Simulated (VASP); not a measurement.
# TiAl₃: molecular dynamics at constant volume and variable shape

TiAl₃, I4/mmm (no. 139), 16 atoms in the cell. PBEsol, molecular dynamics; PAW potentials Ti, Al (PBE set).

Ensemble: constant volume, variable shape; Target temperature (K): 300; Held by ICONST: volume.

## Input

INCAR:
```
ALGO = Fast ; EDIFF = 1E-5
ENCUT = 320 ; GGA = PS
IBRION = 0 ; ISIF = 3
ISMEAR = -1 ; ISYM = 0
KPAR = 4 ; LANGEVIN_GAMMA = 10 10
LANGEVIN_GAMMA_L = 10 ; LASPH = True
LCHARG = False ; LREAL = Auto
LWAVE = False ; MDALGO = 3
NELM = 60 ; NELMIN = 4
NSW = 100 ; PMASS = 100
POTIM = 2.0 ; PREC = Normal
PSTRESS = 100 ; RANDOM_SEED = 164727 0 0
SIGMA = 0.05 ; TEBEG = 300
TEEND = 300
```

KPOINTS:
```
k-points
0
Gamma
  3 3 1
```

ICONST:
```
LV 0
```

POSCAR:
```
TiAl3
1.0
    3.8222135426      0.0000000000      0.0000000000
    0.0000000000      3.8222135426      0.0000000000
    0.0000000000      0.0000000000     17.1226751788
Ti Al
4 12
Direct
    0.0000000000      0.0000000000      0.0000000000
    0.0000000000      0.0000000000      0.5000000000
    0.5000000000      0.5000000000      0.2500000000
    0.5000000000      0.5000000000      0.7500000000
    0.5000000000      0.0000000000      0.1250000000
    0.5000000000      0.0000000000      0.6250000000
    0.0000000000      0.5000000000      0.1250000000
    0.0000000000      0.5000000000      0.6250000000
    0.5000000000      0.5000000000      0.0000000000
    0.5000000000      0.5000000000      0.5000000000
    0.0000000000      0.5000000000      0.3750000000
    0.0000000000      0.5000000000      0.8750000000
    0.5000000000      0.0000000000      0.3750000000
    0.5000000000      0.0000000000      0.8750000000
    0.0000000000      0.0000000000      0.2500000000
    0.0000000000      0.0000000000      0.7500000000
```

Commands:
```
cat potpaw_PBE.64/Ti/POTCAR potpaw_PBE.64/Al/POTCAR > POTCAR
mpirun -np 4 vasp_std > vasp.out
```

## Result

- Mean volume (Å³/atom): 15.634
- Mean lengths of the cell vectors (Å): 3.847, 3.810, 17.077
- Mean temperature of atoms and cell together (K): 234
- Electronic steps per ionic step after the first: 5.6

REPORT:
```
MDALGO =   3
        LANGEVIN_GAMMA =    10.000   10.000
      LANGEVIN_GAMMA_L =    10.000
               SCALING =       0
                 CNEXP =     9.000   14.000
                 PMASS =   100.00000
   LATTICE_CONSTRAINTS =   T T T (X,Y,Z) = 9 degree(s) of freedom
           EQUI_REGIME =      0
          SHAKEMAXITER =      1000
              SHAKETOL =   0.100000E-04
          SHAKETOLSOFT =   0.100000E-04
              SHAKESCA =    2.00000000
           RANDOM_SEED =            164727                0                0

   original number of atomic DOF:         48
   number of independent constraints:      1
   number of active DOF:                  47

========================================
         MD step No.       1
========================================

  Atomic velocities initialized by STEP_tb

  Lattice velocities initialized by STEP_tb

  RATTLE_vel converged in    3 steps

  >Const_vel
   cv> LV  0.346945E-16

  RATTLE_vel converged in    3 steps

  >Const_vel
   cv> LV  0.138778E-16

  RATTLE_vel converged in    3 steps

  >Const_vel
   cv> LV -0.104083E-16

  RATTLE_pos converged in   16 steps

  >Const_coord
   cc> LV 250.15058 250.15058 -0.301005E-05

[... left out ...]

           RANDOM_SEED =            164727              228                0

[... steps left out ...]

========================================
         MD step No.     100
========================================

  RATTLE_vel converged in    3 steps

  >Const_vel
   cv> LV  0.138778E-16

  RATTLE_vel converged in    3 steps

  >Const_vel
   cv> LV -0.277556E-16

  RATTLE_pos converged in   16 steps

  >Const_coord
   cc> LV 250.15058 250.15058 -0.324942E-05

   p_b>    100.000      2.863      2.173      5.037

   t_b>    300.000    254.144    285.552    259.103

  >Energies
                    E_tot             E_pot             E_kin               EPS                ES
   e_b>   -0.71556868E+02   -0.72193213E+02    0.63634540E+00    0.00000000E+00    0.00000000E+00

           RANDOM_SEED =            164727            11514                0
```

OSZICAR:
```
N       E                     dE             d eps       ncg     rms          rms(c)
DAV:   1     0.159290496382E+03    0.15929E+03   -0.12863E+04   350   0.836E+02
DAV:   2    -0.659102183896E+02   -0.22520E+03   -0.21713E+03   350   0.212E+02
DAV:   3    -0.955981571829E+02   -0.29688E+02   -0.28188E+02   492   0.631E+01
DAV:   4    -0.964881864267E+02   -0.89003E+00   -0.87974E+00   444   0.124E+01
DAV:   5    -0.965101025974E+02   -0.21916E-01   -0.21794E-01   452   0.209E+00    0.278E+01
RMM:   6    -0.887296391735E+02    0.77805E+01   -0.75313E+01   358   0.404E+01    0.482E+00
RMM:   7    -0.885137503069E+02    0.21589E+00   -0.10024E+01   350   0.184E+01    0.656E+00
RMM:   8    -0.886038164649E+02   -0.90066E-01   -0.24465E+00   352   0.414E+00    0.484E+00
RMM:   9    -0.886857127242E+02   -0.81896E-01   -0.91477E-01   358   0.438E+00    0.495E+00
RMM:  10    -0.886230482140E+02    0.62665E-01   -0.10908E+00   363   0.426E+00    0.421E+00
RMM:  11    -0.884875423870E+02    0.13551E+00   -0.39298E-01   354   0.395E+00    0.118E+00
RMM:  12    -0.884739619162E+02    0.13580E-01   -0.11165E-01   355   0.112E+00    0.454E-01
[... left out ...]
[... last step whole ...]
       N       E                     dE             d eps       ncg     rms          rms(c)
DAV:   1    -0.878063940188E+02    0.13470E-02   -0.23179E-02   368   0.783E-01    0.719E-02
RMM:   2    -0.878065049581E+02   -0.11094E-03   -0.16300E-03   350   0.239E-01    0.758E-02
RMM:   3    -0.878064199022E+02    0.85056E-04   -0.35834E-04   350   0.120E-01    0.374E-02
RMM:   4    -0.878064127737E+02    0.71285E-05   -0.20428E-04   366   0.634E-02    0.394E-02
RMM:   5    -0.878063791913E+02    0.33582E-04   -0.13550E-04   338   0.557E-02    0.152E-02
RMM:   6    -0.878063769845E+02    0.22069E-05   -0.18757E-05   225   0.224E-02
    100 T=   259. E= -.71556868E+02 F= -.72193213E+02 E0= -.72166152E+02  EK= 0.63635E+00 SP= 0.00E+00 SK= 0.00E+00
```

Limits: 200 fs of 16 atoms are too short for converged averages; the cell is only 3.8 Å across, so each atom moves in step with near copies of itself.

VASP 6.6.1 took 718 s on 4 cores (AMD EPYC 7R43 (Zen 3)), a shared host.
